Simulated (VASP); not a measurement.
# Ba8Zr7O24 (a cell with a defect) (V_Zr) in VASP: relaxation of the atoms with PBEsol

Aim: the relaxation of the atoms of Ba8Zr7O24 (a cell with a defect) (V_Zr) with PBEsol.

Everything below comes from runs of VASP 6.6.1. Logs are shortened: lines on timing, memory, paths and dates and some standing lists are left out, and cuts for length are marked.

**1. The cell of the first run**

The cell holds a defect, 39 atoms: a = 8.340 Å, b = 8.340 Å, c = 8.380 Å, α = 90.00°, β = 90.00°, γ = 90.00°.

**2. Relaxation of the atoms, PBEsol, collinear spin**

File INCAR:

```
  ALGO = Normal
  EDIFF = 1E-6
  EDIFFG = -0.02
  ENCUT = 520
  GGA = PS
  IBRION = 2
  ISIF = 2
  ISMEAR = 0
  ISPIN = 2
  LASPH = T
  LCHARG = F
  LMAXMIX = 4
  LORBIT = 11
  LREAL = Auto
  LWAVE = F
  MAGMOM = 0 0 0 0 0 0 0 0 0 0.01 -0.01 0.01 0 0 0 0.01 0.02 -0.01 0.39 0.01 0.02 -0.01 0.39 -0.36 0.02 0.02 0.01 0.01 0.02 0.02 -0.36 0.02 -0.01 0.39 0.01 0.01 0.39 -0.01 0.02
  NCORE = 4
  NELECT = 309.0
  NELM = 150
  NSW = 100
  NUPDOWN = 1.0
  PREC = Accurate
  SIGMA = 0.01
```

File KPOINTS:

```
Automatic mesh
0
Gamma
  1 1 1
  0.25 0.25 0.25
```

File POSCAR:

```
Ba8Zr7O24
1.0
    5.8971740400      5.8971740400      0.0000000000
   -5.8971740400      5.8971740400      0.0000000000
    0.0000000000      0.0000000000      8.3802483100
Ba Zr O
8 7 24
Direct
    0.2500000000      0.2500000000      0.2500000000
    0.2500000000      0.7500000000      0.7500000000
    0.7500000000      0.2500000000      0.7500000000
    0.7500000000      0.7500000000      0.2500000000
    0.2500000000      0.2500000000      0.7500000000
    0.2500000000      0.7500000000      0.2500000000
    0.7500000000      0.2500000000      0.2500000000
    0.7500000000      0.7500000000      0.7500000000
    0.0000000000      0.0000000000      0.0000000000
    0.0000000000      0.5000000000      0.5000000000
    0.5000000000      0.0000000000      0.5000000000
    0.5000000000      0.5000000000      0.0000000000
    0.0000000000      0.0000000000      0.5000000000
    0.0000000000      0.5000000000      0.0000000000
    0.5000000000      0.0000000000      0.0000000000
    0.0000000000      0.0000000000      0.7500000000
    0.0000000000      0.5000000000      0.2500000000
    0.5000000000      0.0000000000      0.2500000000
    0.5000000000      0.5000000000      0.7500000000
    0.0000000000      0.0000000000      0.2500000000
    0.0000000000      0.5000000000      0.7500000000
    0.5000000000      0.0000000000      0.7500000000
    0.5000000000      0.5000000000      0.2500000000
    0.4760565300      0.2500000000      0.5000000000
    0.4760565300      0.7500000000      0.0000000000
    0.9760565300      0.2500000000      0.0000000000
    0.9760565300      0.7500000000      0.5000000000
    0.0239434700      0.2500000000      0.5000000000
    0.0239434700      0.7500000000      0.0000000000
    0.5239434700      0.2500000000      0.0000000000
    0.5239434700      0.7500000000      0.5000000000
    0.2500000000      0.4760565300      0.0000000000
    0.2500000000      0.9760565300      0.5000000000
    0.7500000000      0.4760565300      0.5000000000
    0.7500000000      0.9760565300      0.0000000000
    0.2500000000      0.0239434700      0.0000000000
    0.2500000000      0.5239434700      0.5000000000
    0.7500000000      0.0239434700      0.5000000000
    0.7500000000      0.5239434700      0.0000000000
```

Potentials or basis: VASP PAW PBE potentials, release 64 (Ba_sv, Zr_sv, O).

Started as:

```bash
cat potpaw_PBE.64/Ba_sv/POTCAR potpaw_PBE.64/Zr_sv/POTCAR potpaw_PBE.64/O/POTCAR > POTCAR
mpirun -np 4 vasp_std > vasp.out
```

OUTCAR:

```text
EDIFF = 1E-6
   EDIFFG = -0.02
   ENCUT = 520
   GGA = PS
   IBRION = 2
   ISIF = 2
   ISMEAR = 0
   ISPIN = 2
   LASPH = T
   LORBIT = 11
   LREAL = Auto
   NELECT = 309.0
   NELM = 150
   NSW = 100
   NUPDOWN = 1.0
   PREC = Accurate

 ion  position               nearest neighbor table
   1  0.250  0.250  0.250-  24 2.82  28 2.82  32 2.82  36 2.82  17 2.95  18 2.95  20 2.95  23 2.95
                            26 3.10  33 3.10  30 3.10  37 3.10  14 3.62  15 3.62   9 3.62  10 3.62
   2  0.250  0.750  0.750-  25 2.82  29 2.82  33 2.82  37 2.82  16 2.95  19 2.95  21 2.95  22 2.95
                            32 3.10  27 3.10  36 3.10  31 3.10  14 3.62  15 3.62   9 3.62  10 3.62
   3  0.750  0.250  0.750-  26 2.82  30 2.82  34 2.82  38 2.82  16 2.95  19 2.95  21 2.95  22 2.95
                            28 3.10  35 3.10  24 3.10  39 3.10  14 3.62  15 3.62   9 3.62  10 3.62
   4  0.750  0.750  0.250-  27 2.82  31 2.82  35 2.82  39 2.82  17 2.95  18 2.95  20 2.95  23 2.95
                            34 3.10  29 3.10  38 3.10  25 3.10  14 3.62  15 3.62   9 3.62  10 3.62
   5  0.250  0.250  0.750-  24 2.82  28 2.82  32 2.82  36 2.82  16 2.95  19 2.95  21 2.95  22 2.95
                            26 3.10  33 3.10  30 3.10  37 3.10  14 3.62  15 3.62   9 3.62  10 3.62
   6  0.250  0.750  0.250-  25 2.82  29 2.82  33 2.82  37 2.82  17 2.95  18 2.95  20 2.95  23 2.95
                            32 3.10  27 3.10  36 3.10  31 3.10  14 3.62  15 3.62   9 3.62  10 3.62
   7  0.750  0.250  0.250-  26 2.82  30 2.82  34 2.82  38 2.82  17 2.95  18 2.95  20 2.95  23 2.95
                            28 3.10  35 3.10  24 3.10  39 3.10  14 3.62  15 3.62   9 3.62  10 3.62
   8  0.750  0.750  0.750-  27 2.82  31 2.82  35 2.82  39 2.82  16 2.95  19 2.95  21 2.95  22 2.95
                            34 3.10  29 3.10  38 3.10  25 3.10  14 3.62  15 3.62   9 3.62  10 3.62
   9  0.000  0.000  0.000-  26 2.09  29 2.09  35 2.09  36 2.09  16 2.10  20 2.10   7 3.62   8 3.62
[... 23 lines left out ...]
  26  0.976  0.250  0.000-   9 2.09  14 2.09   3 2.82   7 2.82   5 3.10   1 3.10
  27  0.976  0.750  0.500-  10 2.09  13 2.09   4 2.82   8 2.82   6 3.10   2 3.10
  28  0.024  0.250  0.500-  10 2.09  13 2.09   1 2.82   5 2.82   3 3.10   7 3.10
  29  0.024  0.750  0.000-   9 2.09  14 2.09   2 2.82   6 2.82   4 3.10   8 3.10
  30  0.524  0.250  0.000-  12 2.09  15 2.09   3 2.82   7 2.82   5 3.10   1 3.10
  31  0.524  0.750  0.500-  11 2.09   8 2.82   4 2.82   2 3.10   6 3.10
  32  0.250  0.476  0.000-  12 2.09  14 2.09   1 2.82   5 2.82   2 3.10   6 3.10
  33  0.250  0.976  0.500-  11 2.09  13 2.09   2 2.82   6 2.82   5 3.10   1 3.10
  34  0.750  0.476  0.500-  10 2.09   7 2.82   3 2.82   8 3.10   4 3.10
  35  0.750  0.976  0.000-   9 2.09  15 2.09   4 2.82   8 2.82   7 3.10   3 3.10
  36  0.250  0.024  0.000-   9 2.09  15 2.09   1 2.82   5 2.82   2 3.10   6 3.10
  37  0.250  0.524  0.500-  10 2.09   6 2.82   2 2.82   1 3.10   5 3.10
  38  0.750  0.024  0.500-  11 2.09  13 2.09   3 2.82   7 2.82   4 3.10   8 3.10
  39  0.750  0.524  0.000-  12 2.09  14 2.09   4 2.82   8 2.82   7 3.10   3 3.10

  LATTYP: Found a simple tetragonal cell.
 ALAT       =     8.3398635070
 C/A-ratio  =     1.0048423818

  Lattice vectors:

 A1 = (   5.8971740400,   5.8971740400,   0.0000000000)
 A2 = (  -5.8971740400,   5.8971740400,   0.0000000000)
 A3 = (   0.0000000000,   0.0000000000,   8.3802483100)

Analysis of symmetry for initial positions (statically):
=====================================================================
 Subroutine PRICEL returns:
[... 454 lines left out ...]

[... ionic steps 4 to 21 ...]

--------------------------------------- Ionic step       22  -------------------------------------------

 number of electron     309.0000039 magnetization       1.0000000

------------------------ aborting loop because EDIFF is reached ----------------------------------------
[... 141 lines left out ...]
--------------------------------------- Ionic step       24  -------------------------------------------

 number of electron     309.0000039 magnetization       1.0000000

 Free energy of the ion-electron system (eV)
  ---------------------------------------------------
  ext. energy  EPLUGINS =         0.00000000
  ---------------------------------------------------
  free energy    TOTEN  =      -320.39893462 eV

  energy without entropy =     -320.39893462  energy(sigma->0) =     -320.39893462

 E-fermi :   3.0543     XC(G=0): -10.8804

 val. band max:        3.0138419549   @ k =  -0.2500   0.2500   0.2500
 cond. band min:       3.0947793281   @ k =  -0.2500   0.2500   0.2500
 fundamental gap:      0.0809373732
 Fermi energy:         3.1264984048

 spin component 1

 k-point     1 :       0.2500    0.2500    0.2500
  band No.  band energies     occupation
      1     -43.6737      1.00000
      2     -43.6668      1.00000
      3     -43.6566      1.00000
      4     -43.6486      1.00000
      5     -43.6167      1.00000
      6     -43.6154      1.00000
[... 327 lines left out ...]
    165       8.4786      0.00000
    166       8.5188      0.00000
 Fermi energy:         3.0543152569

 spin component 2

 k-point     1 :       0.2500    0.2500    0.2500
  band No.  band energies     occupation
      1     -43.6740      1.00000
      2     -43.6674      1.00000
      3     -43.6571      1.00000
      4     -43.6489      1.00000
      5     -43.6319      1.00000
      6     -43.5992      1.00000
[... 327 lines left out ...]
    165       8.4813      0.00000
    166       8.5197      0.00000
 [bands above 166 left out]

------------------------ aborting loop because EDIFF is reached ----------------------------------------

  FORCE on cell =-STRESS in cart. coord.  units (eV):
  Direction    XX          YY          ZZ          XY          YZ          ZX
  --------------------------------------------------------------------------------------
  -------------------------------------------------------------------------------------
  Total       11.1079071     10.9966765     11.4871676      0.2287952      0.0000000      0.0000000
  in kB       30.5328994     30.2271540     31.5753931      0.6289017      0.0000000      0.0000000
  external PRESSURE =      30.7784822 kB  Pullay stress =       0.0000000 kB
[... 54 lines left out ...]
  FREE ENERGIE OF THE ION-ELECTRON SYSTEM (eV)
  ---------------------------------------------------
  free  energy   TOTEN  =      -320.3989346210 eV

  energy  without entropy=     -320.3989346208  energy(sigma->0) =     -320.39893462

 reached required accuracy - stopping structural energy minimisation

 total charge

# of ion       s       p       d       tot
------------------------------------------
    1        1.998   5.620   0.290   7.909
    2        1.998   5.620   0.290   7.909
    3        1.998   5.620   0.290   7.909
    4        1.998   5.620   0.290   7.909
    5        1.998   5.620   0.290   7.909
    6        1.998   5.620   0.290   7.909
[... 31 lines left out ...]
   38        1.558   3.473   0.000   5.032
   39        1.558   3.472   0.000   5.030
--------------------------------------------------
tot         68.991 169.979  12.971 251.941

 magnetization (x)

# of ion       s       p       d       tot
------------------------------------------
    1       -0.000  -0.000  -0.001  -0.001
    2       -0.000   0.000  -0.002  -0.002
    3       -0.000   0.000  -0.002  -0.002
    4       -0.000  -0.000  -0.001  -0.001
    5       -0.000  -0.000  -0.001  -0.001
    6       -0.000   0.000  -0.002  -0.002
[... 31 lines left out ...]
   38       -0.000  -0.004   0.000  -0.004
   39        0.000   0.011   0.000   0.012
--------------------------------------------------
tot          0.007   0.875  -0.048   0.834
```

Run time: 27 min. Hardware: 4 MPI ranks of AMD EPYC 9R45 (Zen 5), shared host; peak memory 0.34 GiB.

What came out:

```yaml
Free_energy: -320.3989 eV
Energy_gained_by_relaxing: 24.5 meV/atom
Ionic_steps: 24
Largest_force_after_relaxing: 0.014 eV/Å
Net_moment: 1.00 μB per cell
Site_moments: Ba -0.00; Zr -0.00, +0.01; O +0.00, +0.01, -0.01, +0.34, -0.30, -0.00, +0.35 μB
Valence_electrons_inside_the_program's_atomic_spheres: Ba 7.91; Zr 9.72, 9.91, 9.90, 9.89, 9.77, 9.76; O 5.02, 5.03, 4.92, 4.91
```

Forces on the atoms (eV/Å):
```
Ba   0.002  0.006  0.009
Ba   0.006  0.007 -0.010
Ba  -0.006 -0.007 -0.010
Ba  -0.002 -0.006  0.009
Ba   0.002  0.006 -0.009
Ba   0.006  0.007  0.010
Ba  -0.006 -0.007  0.010
Ba  -0.002 -0.006 -0.009
Zr   0.000  0.000  0.000
Zr   0.000  0.000  0.000
Zr   0.000  0.000  0.000
Zr   0.000  0.000  0.000
Zr   0.000  0.000  0.000
Zr   0.000  0.000  0.000
Zr   0.000  0.000  0.000
O    0.000  0.000  0.005
O    0.000  0.000 -0.002
O    0.000  0.000  0.001
O    0.000  0.000 -0.002
O    0.000  0.000 -0.005
O    0.000  0.000  0.002
O    0.000  0.000 -0.001
O    0.000  0.000  0.002
O    0.014 -0.003  0.000
O    0.004  0.003  0.000
O    0.001 -0.002  0.000
O    0.004  0.005  0.000
O   -0.004 -0.005  0.000
O   -0.001  0.002  0.000
O   -0.004 -0.003  0.000
O   -0.014  0.003  0.000
O   -0.006  0.005  0.000
O    0.003 -0.009  0.000
O   -0.013 -0.002  0.000
O   -0.002  0.002  0.000
O    0.002 -0.002  0.000
O    0.013  0.002  0.000
O   -0.003  0.009  0.000
O    0.006 -0.005  0.000
```

The path:
```tsv
step	energy change (eV)	largest force (eV/Å)	pressure (GPa)
1	0.0000	1.7874	1.44
2	-0.8425	0.3876	2.95
3	-0.8802	0.2608	3.44
4	-0.9102	0.1837	3.42
5	-0.9102	0.1817	3.42
6	-0.9290	0.0911	3.27
7	-0.9350	0.1106	3.14
8	-0.9382	0.0736	3.19
9	-0.9382	0.0903	3.20
10	-0.9409	0.0616	3.24
11	-0.9409	0.1227	3.31
12	-0.9417	0.0844	3.27
13	-0.9442	0.0566	3.22
14	-0.9465	0.0693	3.12
15	-0.9484	0.0611	3.10
16	-0.9495	0.1148	3.07
17	-0.9500	0.1100	3.07
18	-0.9515	0.0949	3.07
19	-0.9532	0.0695	3.07
20	-0.9521	0.0485	3.08
21	-0.9534	0.0600	3.07
22	-0.9535	0.0621	3.07
23	-0.9540	0.0257	3.08
24	-0.9541	0.0143	3.08
```

Final structure:
```
Ba Zr O
1.0
     5.89717    5.89717    0.00000
    -5.89717    5.89717    0.00000
     0.00000    0.00000    8.38025
Ba Zr O
8 7 24
Cartesian
  -0.0008 3.0318 2.1575
  -2.8648 5.8944 6.2221
  2.8648 5.9000 6.2221
  0.0008 8.7625 2.1575
  -0.0008 3.0318 6.2227
  -2.8648 5.8944 2.1581
  2.8648 5.9000 2.1581
  0.0008 8.7625 6.2227
  0.0000 0.0000 0.0000
  -2.9486 2.9486 4.1901
  2.9486 2.9486 4.1901
  0.0000 5.8972 0.0000
  0.0000 0.0000 4.1901
  -2.9486 2.9486 0.0000
  2.9486 2.9486 0.0000
  0.0000 0.0000 6.2817
  -2.9486 2.9486 2.0884
  2.9486 2.9486 2.0892
  0.0000 5.8972 6.3825
  0.0000 0.0000 2.0986
  -2.9486 2.9486 6.2919
  2.9486 2.9486 6.2911
  0.0000 5.8972 1.9978
  1.4604 4.2828 4.1901
  -1.6392 7.2160 0.0000
  4.2501 7.2049 0.0000
  1.3779 10.2314 4.1901
  -1.3779 1.5629 4.1901
  -4.2501 4.5895 0.0000
  1.6392 4.5783 0.0000
  -1.4604 7.5115 4.1901
  -1.3196 4.2595 0.0000
  -4.3361 7.2787 4.1901
  1.6201 7.3549 4.1901
  -1.3069 10.1461 0.0000
  1.3069 1.6482 0.0000
  -1.6201 4.4395 4.1901
  4.3361 4.5156 4.1901
  1.3196 7.5349 0.0000
```

Caveat: the k points lie up to 0.75 Å⁻¹ apart; the cell carries a net charge on a neutralising background, which shifts energy and pressure; the cell is charged against a uniform background, so pressure and absolute levels hang on convention; the PAW data sets were made with another functional, which shifts forces and pressure a little; spin-orbit coupling is left out, which moves the levels of the heavy elements; the total moment is fixed, so each spin has its own Fermi level.
